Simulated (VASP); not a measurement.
MgTl, 2 atoms in the cell. Symmetry: R3m, No. 160, trigonal system. The conventional cell has a = 5.141 Å, b = 5.141 Å, c = 6.296 Å, α = 90.00°, β = 90.00°, γ = 120.00°. Around Mg (site symmetry 3m) lie 8 Tl at 3.05 to 3.25 Å. Tl (site symmetry 3m) is surrounded by 8 Mg at 3.05 to 3.25 Å.  The cell isn't the ideal one: all Tl atoms moved -0.100 Å, as atom 2 towards its neighbour atom 1 (Mg) at 3.148 Å.

| Quantity | Value |
| --- | --- |
| Program | VASP 6.6.1 |
| Task | single point |
| Functional | PBEsol |
| Potentials or basis | VASP PAW PBE potentials, release 64 (Mg, Tl_d) |
| Cutoff | 520 eV |
| k mesh | 14 × 14 × 14 |
| Occupations | gaussian, width 0.15 eV |
| Spin | no spin polarisation |
| Dipole correction | no |
| Further INCAR settings | ALGO = Fast; EDIFF = 1e-06; NBANDS = 14 |

Potentials or basis: VASP PAW PBE potentials, release 64 (Mg, Tl_d).

Run with:

```console
$ cat potpaw_PBE.64/Mg/POTCAR potpaw_PBE.64/Tl_d/POTCAR > POTCAR
$ mpirun -np 1 vasp_std > vasp.out
```

Hardware: 1 thread of AMD EPYC 9R45 96-Core Processor (Zen 5), with other jobs on the host.

**Question.** How long does it take, and how much memory?

**Answer.** Wall time 70 s on 1 thread of AMD EPYC 9R45 96-Core Processor (Zen 5), on a shared host, peak memory 0.3 GiB. Counts: scf iterations 12, k points 288.
